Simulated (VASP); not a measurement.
# NaB2Pt6 (a cell with a defect) in VASP: a series of runs, part 2 of 2

VASP 6.6.1. The steps go on from the part before.

**3. Single point, PBE**

Contents of INCAR:

```
PREC = Accurate
ENCUT = 520
EDIFF = 1E-6
ISMEAR = 0
SIGMA = 0.1
LREAL = False
LASPH = True
NELM = 80
ALGO = Fast
ISIF = 2
LWAVE = False
LCHARG = False
GGA = PE
NBANDS = 46
```

Contents of KPOINTS:

```
Automatic mesh
0
Gamma
  3 3 3
```

Contents of POSCAR:

```
NaB2Pt6
1.0
    2.7455460000      4.7554220000      0.0000000000
   -2.7455460000      4.7554220000      0.0000000000
    0.0000000000      0.0000000000      5.4485260000
B Pt Na
2 6 1
Direct
    0.3354462541      0.3301857340      0.4996397191
    0.6687804142      0.6635188013      0.4996367825
    0.5021119119      0.4968528487      0.2395111999
    0.5021118068     -0.0031472564      0.2395108328
    0.0021126404      0.4968521203      0.2395111999
    0.0021124583      0.4968523024      0.7597662193
    0.5021129276     -0.0031479567      0.7597654852
    0.5021120453      0.4968533463      0.7597658523
    0.0021117016     -0.0031473616     -0.5003604645
```

Potentials or basis: VASP PAW PBE potentials, release 64 (B, Pt, Na_pv).

On the command line:

```console
> cat potpaw_PBE.64/B/POTCAR potpaw_PBE.64/Pt/POTCAR potpaw_PBE.64/Na_pv/POTCAR > POTCAR
> mpirun -np 1 vasp_std > vasp.out
```

OUTCAR:

```text
PREC = Accurate
   ENCUT = 520
   EDIFF = 1E-6
   ISMEAR = 0
   LREAL = False
   LASPH = True
   NELM = 80
   ISIF = 2
   GGA = PE

 ion  position               nearest neighbor table
   1  0.335  0.330  0.500-   8 2.13   7 2.13   6 2.13   3 2.13   4 2.13   5 2.13
   2  0.669  0.664  0.500-   5 2.13   3 2.13   4 2.13   6 2.13   7 2.13   8 2.13
   3  0.502  0.497  0.240-   2 2.13   1 2.13   8 2.61   5 2.75   4 2.75   4 2.75   5 2.75   8 2.83
                             9 3.09   9 3.09
   4  0.502  0.997  0.240-   2 2.13   1 2.13   7 2.61   5 2.75   3 2.75   3 2.75   5 2.75   7 2.83
                             9 3.09   9 3.09
   5  0.002  0.497  0.240-   2 2.13   1 2.13   6 2.61   4 2.75   3 2.75   3 2.75   4 2.75   6 2.83
                             9 3.09   9 3.09
   6  0.002  0.497  0.760-   1 2.13   2 2.13   5 2.61   7 2.75   8 2.75   8 2.75   7 2.75   5 2.83
                             9 3.09   9 3.09
   7  0.502  0.997  0.760-   1 2.13   2 2.13   4 2.61   8 2.75   6 2.75   6 2.75   8 2.75   4 2.83
                             9 3.09   9 3.09
   8  0.502  0.497  0.760-   1 2.13   2 2.13   3 2.61   7 2.75   6 2.75   6 2.75   7 2.75   3 2.83
[... 198 lines left out ...]
      2     -15.8258      2.00000
      3     -15.8094      2.00000
      4      -4.0189      2.00000
      5      -2.1458      2.00000
      6      -1.1160      2.00000
[... 283 lines left out ...]
     45      13.1947      0.00000
     46      13.9436      0.00000

------------------------ aborting loop because EDIFF is reached ----------------------------------------

  FORCE on cell =-STRESS in cart. coord.  units (eV):
  Direction    XX          YY          ZZ          XY          YZ          ZX
  --------------------------------------------------------------------------------------
  -------------------------------------------------------------------------------------
  Total        4.4636935      4.4636875      2.7180107     -0.0000000      0.0000000      0.0000000
  in kB       50.2664406     50.2663737     30.6079990     -0.0000000      0.0000000      0.0000000
  external PRESSURE =      43.7136045 kB  Pullay stress =       0.0000000 kB

 VOLUME and BASIS-vectors are now :
 -----------------------------------------------------------------------------
  energy-cutoff  :      520.00
  volume of cell :      142.27
      direct lattice vectors                 reciprocal lattice vectors
     2.745546000  4.755422000  0.000000000     0.182113139  0.105143140  0.000000000
    -2.745546000  4.755422000  0.000000000    -0.182113139  0.105143140  0.000000000
     0.000000000  0.000000000  5.448526000     0.000000000  0.000000000  0.183535877

 POSITION                                       TOTAL-FORCE (eV/Angst)
 -----------------------------------------------------------------------------------
      0.01444      3.16536      2.72230         0.000000      0.000000      0.000000
      0.01445      6.33564      2.72228        -0.000000     -0.000000      0.000000
      0.01444      4.75050      1.30498        -0.000000     -0.000000     -0.034449
     -1.35833      7.12821      1.30498         0.000000      0.000000     -0.034449
     -1.35833      2.37279      1.30498         0.000000      0.000000     -0.034449
     -1.35833      2.37279      4.13961        -0.000000     -0.000000      0.034449
     -1.35833      7.12821      4.13960        -0.000000     -0.000000      0.034449
      0.01444      4.75050      4.13960         0.000000     -0.000000      0.034449
     -2.73111      4.75050      2.72230         0.000000     -0.000000      0.000000
 -----------------------------------------------------------------------------------
    total drift:                               -0.003003     -0.004513      0.007961

  FREE ENERGIE OF THE ION-ELECTRON SYSTEM (eV)
  ---------------------------------------------------
  free  energy   TOTEN  =       -54.6185866740 eV

  energy  without entropy=      -54.6104834648  energy(sigma->0) =      -54.61453507
```

OSZICAR:

```text
N       E                     dE             d eps       ncg     rms          rms(c)
DAV:   1     0.565302260357E+03    0.56530E+03   -0.35596E+04   552   0.160E+03
DAV:   2    -0.122914844777E+02   -0.57759E+03   -0.55200E+03   568   0.384E+02
DAV:   3    -0.582164910314E+02   -0.45925E+02   -0.42690E+02   640   0.101E+02
DAV:   4    -0.601579236027E+02   -0.19414E+01   -0.19146E+01   656   0.203E+01
DAV:   5    -0.602060428683E+02   -0.48119E-01   -0.48095E-01   668   0.335E+00    0.321E+01
RMM:   6    -0.547225880332E+02    0.54835E+01   -0.21942E+01   559   0.181E+01    0.117E+01
RMM:   7    -0.546683192536E+02    0.54269E-01   -0.15473E+00   657   0.514E+00    0.634E+00
RMM:   8    -0.546219352990E+02    0.46384E-01   -0.30813E-01   735   0.235E+00    0.702E-01
RMM:   9    -0.546192729456E+02    0.26624E-02   -0.60663E-02   906   0.106E+00    0.370E-01
RMM:  10    -0.546185304103E+02    0.74254E-03   -0.18270E-02   710   0.510E-01    0.111E-01
RMM:  11    -0.546186336410E+02   -0.10323E-03   -0.28783E-03   890   0.268E-01    0.825E-02
RMM:  12    -0.546185803623E+02    0.53279E-04   -0.73543E-04   697   0.119E-01    0.251E-02
RMM:  13    -0.546185831632E+02   -0.28009E-05   -0.12620E-04   901   0.557E-02    0.155E-02
RMM:  14    -0.546185866181E+02   -0.34549E-05   -0.20672E-05   784   0.214E-02    0.223E-03
RMM:  15    -0.546185866740E+02   -0.55848E-07   -0.57238E-06   611   0.101E-02
   1 F= -.54618587E+02 E0= -.54614535E+02  d E =-.810321E-02
```

Wall time 29 s (1 thread of Intel Xeon 6975P-C (Granite Rapids), shared host); peak memory 0.27 GiB.

What came out:

```yaml
Free_energy: -54.6186 eV
Pressure: 4.4 GPa
Largest_force: 0.034 eV/Å
Band_gap_on_the_k_mesh: none (metal or under the smearing width)
```

Forces in eV/Å, atoms in the order of the input:
```
B    0.000  0.000  0.000
B    0.000  0.000  0.000
Pt   0.000  0.000 -0.034
Pt   0.000  0.000 -0.034
Pt   0.000  0.000 -0.034
Pt   0.000  0.000  0.034
Pt   0.000  0.000  0.034
Pt   0.000  0.000  0.034
Na   0.000  0.000  0.000
```

Levels at points of the mesh, in eV from the Fermi level:
| k point | band 33 | band 34 | band 35 | band 36 | band 37 | band 38 | band 39 | band 40 |
| --- | --- | --- | --- | --- | --- | --- | --- | --- |
| (0.00, 0.00, 0.00) | 0.20 | 0.20 | 0.20 | 0.35 | 0.53 | 0.53 | 0.73 | 0.73 |

Caveat: the k mesh is coarse (spacing up to 0.44 Å⁻¹), so the values aren't converged. The run has no spin-orbit coupling, so splittings on Pt are missing.
